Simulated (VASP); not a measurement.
Set up this calculation in VASP 6.6.1, as the native input.

| Quantity | Value |
| --- | --- |
| Task | single point |
| Functional | PBE |
| Potentials or basis | VASP PAW PBE potentials, release 64 (Si) |
| Cutoff | 520 eV |
| k mesh | 6 × 6 × 4 |
| Occupations | gaussian, width 0.01 eV |
| Spin | no spin polarisation |
| Dipole correction | no |
| Further INCAR settings | ALGO = Normal; EDIFF = 1e-07; NBANDS = 16 |

The structure of Si lies in POSCAR:

```
Si
1.0
    3.8123672794      0.0000000000      0.0000000000
   -1.9061836397      3.3016069125      0.0000000000
    0.0000000000      0.0000000000      6.3004444599
Si
4
Direct
    0.3333333333      0.6666666667      0.0629339171
    0.6666666667      0.3333333333      0.5629339171
    0.3333333333      0.6666666667      0.4370660829
    0.6666666667      0.3333333333      0.9370660829
```

This cell differs from its parent crystal: volume changed by -3%.

The input as run:

INCAR

```
  PREC = Accurate
  ENCUT = 520
  EDIFF = 1E-7
  ISMEAR = 0
  SIGMA = 0.01
  LREAL = False
  LASPH = True
  NELM = 60
  ALGO = Normal
  ISIF = 2
  LWAVE = False
  LCHARG = True
  GGA = PE
  LELF = True
  LVHAR = True
  NBANDS = 16
```

KPOINTS

```
Automatic mesh
0
Gamma
  6 6 4
```

Potentials or basis: VASP PAW PBE potentials, release 64 (Si).

Command:

```bash
$ cat potpaw_PBE.64/Si/POTCAR > POTCAR
$ mpirun -np 1 vasp_std > vasp.out
```

It gave:

- Pressure: 2.9 GPa
- Band gap on the k mesh: 0.38 eV (least direct gap 1.07 eV)

It took 23 s on 1 thread of Intel(R) Xeon(R) 6975P-C (Granite Rapids), with other jobs on the host, peak memory 0.18 GiB.
